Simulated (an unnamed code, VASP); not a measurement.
# HfN in two plane-wave programs

One calculation is typed for both programs; each brings its own data sets. How far apart do they land? The cell is taken from a series of runs on this material, whose earlier steps may have relaxed, scaled, displaced or heated it; both programs get it as it stands.

Program: the unnamed code. Level of theory: plane waves, with VASP 6.6.1 beside it; PBEsol. Results are calculated unless marked as measured.

## 1. The structure

It takes space group Immm (No. 71, orthorhombic). The conventional cell has a = 3.154 Å, b = 3.247 Å, c = 4.493 Å, α = 90.00°, β = 90.00°, γ = 90.00°. Nearest to N lie 6 Hf at 2.25 to 2.26 Å. Hf has 6 N at 2.25 to 2.26 Å nearest. Farther neighbours and most contacts between anions are not listed.

Coordinates:

```xyz
2
Lattice="0.0328 2.2630 2.2464 2.2630 0.0328 2.2464 2.2958 2.2958 0.0000" Properties=species:S:1:pos:R:3 pbc="T T T"
N     2.2958    2.2958    2.2464
Hf    0.0000    0.0000    0.0000
```

## 2. VASP: zone-centre phonons, PBEsol

Second derivatives magnify differences that forces hide, and they need a tight electronic threshold.

Lines of VASP's logs that name or quote its potential files are left out.

Input file INCAR:

```
SYSTEM = HfN
PREC = Accurate
ENCUT = 600
EDIFF = 1E-08
NELM = 120
ISMEAR = 1
SIGMA = 0.2
LREAL = .FALSE.
ALGO = Normal
GGA = PS
NBANDS = 13
LASPH = .TRUE.
LORBIT = 11
LWAVE = .FALSE.
LCHARG = .FALSE.
ISIF = 2
IBRION = 8
GGA_COMPAT = .FALSE.
KPAR = 2
```

Input file POSCAR:

```
HfN
1.0
    0.0328354288      2.2629953562      2.2463720098
    2.2629953562      0.0328354288      2.2463720098
    2.2958307850      2.2958307850      0.0000000000
N Hf
1 1
Direct
    0.5000000000      0.5000000000      0.5000000000
    0.0000000000      0.0000000000      0.0000000000
```

Input file KPOINTS:

```
Automatic mesh
0
Gamma
16 16 16
0 0 0
```

Potentials, in the order of the species: N and Hf_pv (PBE family, release 64).

Run with:

```bash
mpirun -np 2 vasp_std
```

Numbers of over 12 decimals in the logs are rounded to 6 here.

The log of the run:

```text
[banner, memory and clock lines left out]
running    2 mpi-ranks, on    1 nodes
 distrk:  each k-point on    1 cores,    2 groups
 distr:  one band on    1 cores,    1 groups

 POSCAR found type information on POSCAR N Hf
 POSCAR found :  2 types and       2 ions
|                                                                             |
|               ----> ADVICE to this user running VASP <----                  |
|                                                                             |
|     You enforced a specific xc type in the INCAR file but a different       |
|     [... a line on the potential file left out ...]
|     I HOPE YOU KNOW WHAT YOU ARE DOING!                                     |
|                                                                             |

 LDA part: xc-table for (Slater+PW92), standard interpolation
 POSCAR, INCAR and KPOINTS ok, starting setup
 FFT: planning ... GRIDC
 FFT: planning ... GRID_SOFT
 FFT: planning ... GRID
 WAVECAR not read
 entering main loop
       N       E                     dE             d eps       ncg     rms          rms(c)
DAV:   1     0.423381890421E+02    0.42338E+02   -0.86318E+03 16162   0.122E+03
DAV:   2    -0.233119798126E+02   -0.65650E+02   -0.61436E+02 21258   0.268E+02
DAV:   3    -0.256981015807E+02   -0.23861E+01   -0.23672E+01 19806   0.430E+01
DAV:   4    -0.257100087804E+02   -0.11907E-01   -0.11900E-01 17957   0.339E+00
DAV:   5    -0.257100992363E+02   -0.90456E-04   -0.90453E-04 19664   0.261E-01    0.504E+01
DAV:   6    -0.230900043399E+02    0.26201E+01   -0.83145E+00 19360   0.232E+01    0.416E+01
DAV:   7    -0.230124337430E+02    0.77571E-01   -0.52429E-01 17735   0.644E+00    0.258E+01
DAV:   8    -0.229902023360E+02    0.22231E-01   -0.11769E-01 19561   0.308E+00    0.592E+00
DAV:   9    -0.229831022733E+02    0.71001E-02   -0.27167E-02 19092   0.131E+00    0.207E+00
DAV:  10    -0.229827426431E+02    0.35963E-03   -0.23515E-03 19631   0.445E-01    0.415E-01
DAV:  11    -0.229826890824E+02    0.53561E-04   -0.16411E-04 18730   0.130E-01    0.516E-02
DAV:  12    -0.229826886745E+02    0.40795E-06   -0.12044E-05 20369   0.305E-02    0.873E-03
DAV:  13    -0.229826883984E+02    0.27607E-06   -0.25820E-07 19321   0.521E-03    0.838E-03
DAV:  14    -0.229826883426E+02    0.55820E-07   -0.32683E-08 19754   0.165E-03    0.615E-03
DAV:  15    -0.229826883654E+02   -0.22872E-07   -0.12763E-08 11384   0.113E-03    0.543E-04
DAV:  16    -0.229826883683E+02   -0.28128E-08   -0.19467E-09  8248   0.516E-04
   1 F= -.22982688E+02 E0= -.22982704E+02  d E =0.457275E-04
 Linear response reoptimize wavefunctions to high precision
DAV:   1    -0.229826883669E+02    0.13174E-08   -0.12362E-10  9823   0.122E-04
DAV:   2    -0.229826883670E+02   -0.14097E-10   -0.13750E-11  8213   0.425E-05
 Linear response DOF=           4
 Linear response progress:
  Degree of freedom:   1/  4
       N       E                     dE             d eps       ncg     rms          rms(c)
RMM:   1    -0.231922817722E+00   -0.23192E+00    0.15948E-01 63860   0.296E+00
RMM:   2    -0.229435116861E+00    0.24877E-02   -0.35790E-03 45040   0.457E-01    0.581E-01
RMM:   3    -0.230312987941E+00   -0.87787E-03   -0.50018E-04 41138   0.142E-01    0.324E-01
RMM:   4    -0.231709107900E+00   -0.13961E-02   -0.38742E-04 41019   0.126E-01    0.446E-02
RMM:   5    -0.231658825972E+00    0.50282E-04   -0.13703E-05 48661   0.286E-02    0.175E-02
RMM:   6    -0.231625752127E+00    0.33074E-04   -0.75605E-07 48861   0.532E-03    0.120E-02
RMM:   7    -0.231615930561E+00    0.98216E-05   -0.93457E-08 49087   0.181E-03    0.545E-03
RMM:   8    -0.231616569390E+00   -0.63883E-06   -0.11241E-08 52579   0.483E-04    0.938E-04
RMM:   9    -0.231617465225E+00   -0.89583E-06   -0.60755E-09 52023   0.120E-04    0.131E-04
RMM:  10    -0.231617367474E+00    0.97751E-07   -0.37461E-10 54350   0.247E-05    0.500E-05
RMM:  11    -0.231617319231E+00    0.48243E-07   -0.99767E-09 51819   0.682E-06    0.102E-05
RMM:  12    -0.231617322354E+00   -0.31234E-08   -0.80918E-09 43562   0.295E-06    0.582E-06
 first order change of Fermi-energy  -0.19511E-04
 force on displaced ion       1 direction 1 : -11.371   0.149   0.000
 Linear response progress:
  Degree of freedom:   2/  4
       N       E                     dE             d eps       ncg     rms          rms(c)
RMM:   1    -0.232667145870E+00   -0.23267E+00    0.16010E-01 35544   0.297E+00
RMM:   2    -0.229971916327E+00    0.26952E-02   -0.36495E-03 25445   0.460E-01    0.626E-01
RMM:   3    -0.230862748954E+00   -0.89083E-03   -0.51784E-04 23120   0.144E-01    0.348E-01
RMM:   4    -0.232287645895E+00   -0.14249E-02   -0.39656E-04 23037   0.128E-01    0.466E-02
RMM:   5    -0.232242519731E+00    0.45126E-04   -0.13531E-05 27264   0.288E-02    0.184E-02
RMM:   6    -0.232205174133E+00    0.37346E-04   -0.79764E-07 27086   0.579E-03    0.121E-02
RMM:   7    -0.232195574288E+00    0.95998E-05   -0.79624E-08 27254   0.190E-03    0.551E-03
RMM:   8    -0.232194968490E+00    0.60580E-06   -0.52121E-09 29271   0.430E-04    0.140E-03
RMM:   9    -0.232196032278E+00   -0.10638E-05   -0.32116E-09 28614   0.143E-04    0.706E-05
RMM:  10    -0.232196045301E+00   -0.13024E-07    0.21774E-08 29694   0.256E-05    0.785E-05
RMM:  11    -0.232195975840E+00    0.69461E-07   -0.39274E-09 28729   0.800E-06    0.628E-06
RMM:  12    -0.232195974109E+00    0.17306E-08   -0.11063E-08 25217   0.319E-06    0.423E-06
 first order change of Fermi-energy  -0.14135E-03
 force on displaced ion       1 direction 3 :   0.000   0.000 -12.289
 Linear response progress:
  Degree of freedom:   3/  4
       N       E                     dE             d eps       ncg     rms          rms(c)
RMM:   1    -0.209580390077E+00   -0.20958E+00    0.34557E+00 32699   0.115E+01
RMM:   2    -0.206659341923E+00    0.29210E-02   -0.26804E-02 43617   0.123E+00    0.580E-01
RMM:   3    -0.206092195957E+00    0.56715E-03   -0.67543E-04 53535   0.139E-01    0.311E-01
RMM:   4    -0.205571171120E+00    0.52102E-03   -0.72500E-05 58087   0.587E-02    0.138E-01
RMM:   5    -0.205278994683E+00    0.29218E-03   -0.13478E-05 60466   0.269E-02    0.138E-02
RMM:   6    -0.205291074364E+00   -0.12080E-04   -0.22797E-06 58193   0.101E-02    0.995E-03
RMM:   7    -0.205290236775E+00    0.83759E-06    0.55774E-06 63144   0.221E-03    0.761E-03
RMM:   8    -0.205288551252E+00    0.16855E-05    0.12474E-06 63052   0.728E-04    0.919E-04
RMM:   9    -0.205288086985E+00    0.46427E-06   -0.66115E-07 65249   0.265E-04    0.151E-04
RMM:  10    -0.205288079303E+00    0.76819E-08   -0.43090E-07 65656   0.967E-05    0.431E-05
RMM:  11    -0.205288072895E+00    0.64081E-08   -0.18422E-07 64655   0.435E-05    0.486E-06
RMM:  12    -0.205288056787E+00    0.16108E-07   -0.11633E-07 62066   0.228E-05    0.789E-06
RMM:  13    -0.205288054735E+00    0.20520E-08   -0.67246E-08 51178   0.122E-05    0.185E-05
 first order change of Fermi-energy  -0.70215E-06
 force on displaced ion       2 direction 1 : -11.368   0.148   0.000
 Linear response progress:
  Degree of freedom:   4/  4
       N       E                     dE             d eps       ncg     rms          rms(c)
RMM:   1    -0.209043496099E+00   -0.20904E+00    0.34967E+00 18801   0.115E+01
RMM:   2    -0.206144307814E+00    0.28992E-02   -0.26677E-02 24724   0.123E+00    0.618E-01
RMM:   3    -0.205538502302E+00    0.60581E-03   -0.68093E-04 29737   0.141E-01    0.335E-01
RMM:   4    -0.204983674479E+00    0.55483E-03   -0.79990E-05 32439   0.628E-02    0.143E-01
RMM:   5    -0.204698553947E+00    0.28512E-03   -0.13536E-05 33824   0.270E-02    0.150E-02
RMM:   6    -0.204711882399E+00   -0.13328E-04   -0.47146E-06 32323   0.108E-02    0.108E-02
RMM:   7    -0.204710830372E+00    0.10520E-05    0.69418E-06 35016   0.232E-03    0.823E-03
RMM:   8    -0.204709402277E+00    0.14281E-05    0.52405E-07 35359   0.741E-04    0.178E-03
RMM:   9    -0.204708852094E+00    0.55018E-06   -0.13613E-06 36483   0.274E-04    0.266E-04
RMM:  10    -0.204708808409E+00    0.43685E-07   -0.82954E-07 36476   0.103E-04    0.321E-05
RMM:  11    -0.204708819281E+00   -0.10872E-07   -0.47450E-07 36216   0.440E-05    0.184E-05
RMM:  12    -0.204708809853E+00    0.94274E-08   -0.23798E-07 34461   0.224E-05    0.592E-06
RMM:  13    -0.204708807420E+00    0.24335E-08   -0.13388E-07 28396   0.119E-05    0.175E-05
RMM:  14    -0.204708806307E+00    0.11124E-08   -0.75454E-08 23113   0.712E-06    0.481E-06
 first order change of Fermi-energy   0.26703E-03
 force on displaced ion       2 direction 3 :   0.000   0.000 -12.290
 Linear response finished
```

OUTCAR, selected parts (step 2):

```text
ion  position               nearest neighbor table
   1  0.500  0.500  0.500-   2 2.25   2 2.25   2 2.26   2 2.26   2 2.26   2 2.26
   2  0.000  0.000  0.000-   1 2.25   1 2.25   1 2.26   1 2.26   1 2.26   1 2.26

  LATTYP: Found a body centered orthorhombic cell.
 ALAT       =     3.1539224156
 B/A-ratio  =     1.0294467033
 C/A-ratio  =     1.4244941465

 Subroutine GETGRP returns: Found  8 space group operations
 (whereof  8 operations were pure point group operations)

The static configuration has the point symmetry D_2h.

 Found    621 irreducible k-points:

   k-points           NKPTS =    621   k-points in BZ     NKDIM =    621   number of bands    NBANDS=     13

   dimension x,y,z NGX =    28 NGY =   28 NGZ =   28
   dimension x,y,z NGXF=    56 NGYF=   56 NGZF=   56

   ENCUT  =  600.0 eV  44.10 Ry    6.64 a.u.   6.37  6.37  6.48*2*pi/ulx,y,z

   NELECT =      15.0000    total number of electrons

 k-points in reciprocal lattice and weights: Automatic mesh
   0.00000000  0.00000000  0.00000000       0.000
   0.06250000  0.00000000  0.00000000       0.001
   0.12500000  0.00000000  0.00000000       0.001
   0.18750000  0.00000000  0.00000000       0.001
   0.25000000  0.00000000  0.00000000       0.001
   0.31250000 -0.00000000  0.00000000       0.001
   0.37500000  0.00000000  0.00000000       0.001
   0.43750000  0.00000000  0.00000000       0.001
   0.50000000  0.00000000  0.00000000       0.000
[...]
0.25000000  0.25000000  0.50000000       0.000
  -0.25000000  0.25000000  0.50000000       0.000

 average (electrostatic) potential at core
       1 -61.6551       2 -34.4386

  Total       -0.8365140     -0.8365140     -0.3318588     -0.5134982      0.0000000      0.0000000
  in kB      -58.2634579    -58.2634579    -23.1140697    -35.7653090      0.0000000      0.0000000
  external PRESSURE =     -46.5469952 kB  Pullay stress =       0.0000000 kB

  energy-cutoff  :      600.00
  volume of cell :       23.00
      direct lattice vectors                 reciprocal lattice vectors
     0.032835429  2.262995356  2.246372010    -0.224199168  0.224199168  0.222581121
     2.262995356  0.032835429  2.246372010     0.224199168 -0.224199168  0.222581121
     2.295830785  2.295830785  0.000000000     0.217786086  0.217786086 -0.222581121

 POSITION                                       TOTAL-FORCE (eV/Angst)
 -----------------------------------------------------------------------------------
      2.29583      2.29583      2.24637         0.000000      0.000000     -0.000000
      0.00000      0.00000      0.00000        -0.000000     -0.000000      0.000000
 -----------------------------------------------------------------------------------
    total drift:                                0.000000      0.000000      0.000000

 Eigenvectors and eigenvalues of the dynamical matrix
 ----------------------------------------------------

   1 f  =   15.210125 THz    95.568032 2PiTHz  507.355147 cm-1    62.903993 meV
             X         Y         Z           dx          dy          dz
      2.295831  2.295831  2.246372     0.000000    0.000000    0.962943
      0.000000  0.000000  0.000000     0.000000    0.000000   -0.269705

   2 f  =   14.725865 THz    92.525341 2PiTHz  491.201999 cm-1    60.901259 meV
             X         Y         Z           dx          dy          dz
      2.295831  2.295831  2.246372    -0.680913    0.680913    0.000000
      0.000000  0.000000  0.000000     0.190678   -0.190678   -0.000000

   3 f  =   14.534744 THz    91.324487 2PiTHz  484.826860 cm-1    60.110842 meV
             X         Y         Z           dx          dy          dz
      2.295831  2.295831  2.246372    -0.680911   -0.680911   -0.000000
      0.000000  0.000000  0.000000     0.190684    0.190684    0.000000

   4 f/i=    0.000142 THz     0.000891 2PiTHz    0.004732 cm-1     0.000587 meV
             X         Y         Z           dx          dy          dz
      2.295831  2.295831  2.246372    -0.000000   -0.000000   -0.269705
      0.000000  0.000000  0.000000    -0.000000   -0.000000   -0.962943

   5 f/i=    0.000430 THz     0.002702 2PiTHz    0.014342 cm-1     0.001778 meV
             X         Y         Z           dx          dy          dz
      2.295831  2.295831  2.246372     0.190684    0.190684   -0.000000
      0.000000  0.000000  0.000000     0.680911    0.680911   -0.000000

   6 f/i=    0.000558 THz     0.003506 2PiTHz    0.018613 cm-1     0.002308 meV
             X         Y         Z           dx          dy          dz
      2.295831  2.295831  2.246372     0.190678   -0.190678    0.000000
      0.000000  0.000000  0.000000     0.680913   -0.680912    0.000000

 ELASTIC MODULI CONTR FROM IONIC RELAXATION (kBar)
 Direction    XX          YY          ZZ          XY          YZ          ZX
 --------------------------------------------------------------------------------
 XX           0.0000      0.0000      0.0000      0.0000      0.0000      0.0000
 YY           0.0000      0.0000      0.0000      0.0000      0.0000      0.0000
 ZZ           0.0000      0.0000      0.0000      0.0000      0.0000      0.0000
 XY           0.0000      0.0000      0.0000      0.0000      0.0000      0.0000
 YZ           0.0000      0.0000      0.0000      0.0000      0.0000      0.0000
 ZX           0.0000      0.0000      0.0000      0.0000      0.0000      0.0000
 --------------------------------------------------------------------------------
```

This run has no spin polarisation. Its electron count is odd, so without a moment it is a metal by construction. Energies printed during the response cycles are not total energies of the cell. Harder data sets than Hf_pv exist (the GW ones), and pressures, volumes and forces can shift noticeably with them. The PAW data sets were made with PBE, which is usual practice but a small mismatch for other functionals.

(Part 1 of 2 ends here.)

[Lines on the potential files, build, host, timing and source positions are cut from VASP's logs without a mark.]

[Logs are printed without paths, hosts, clocks, repeated set-up lines and the standing remarks that a program may print on its own settings, such as how far it seeks lower states.]

[Hosts, paths, dates, database ids (printed as entryN), source tags and the programs' standing remarks are cut or masked in the printed files.]

[VASP runs that did not converge can be left out without a line of their own.]
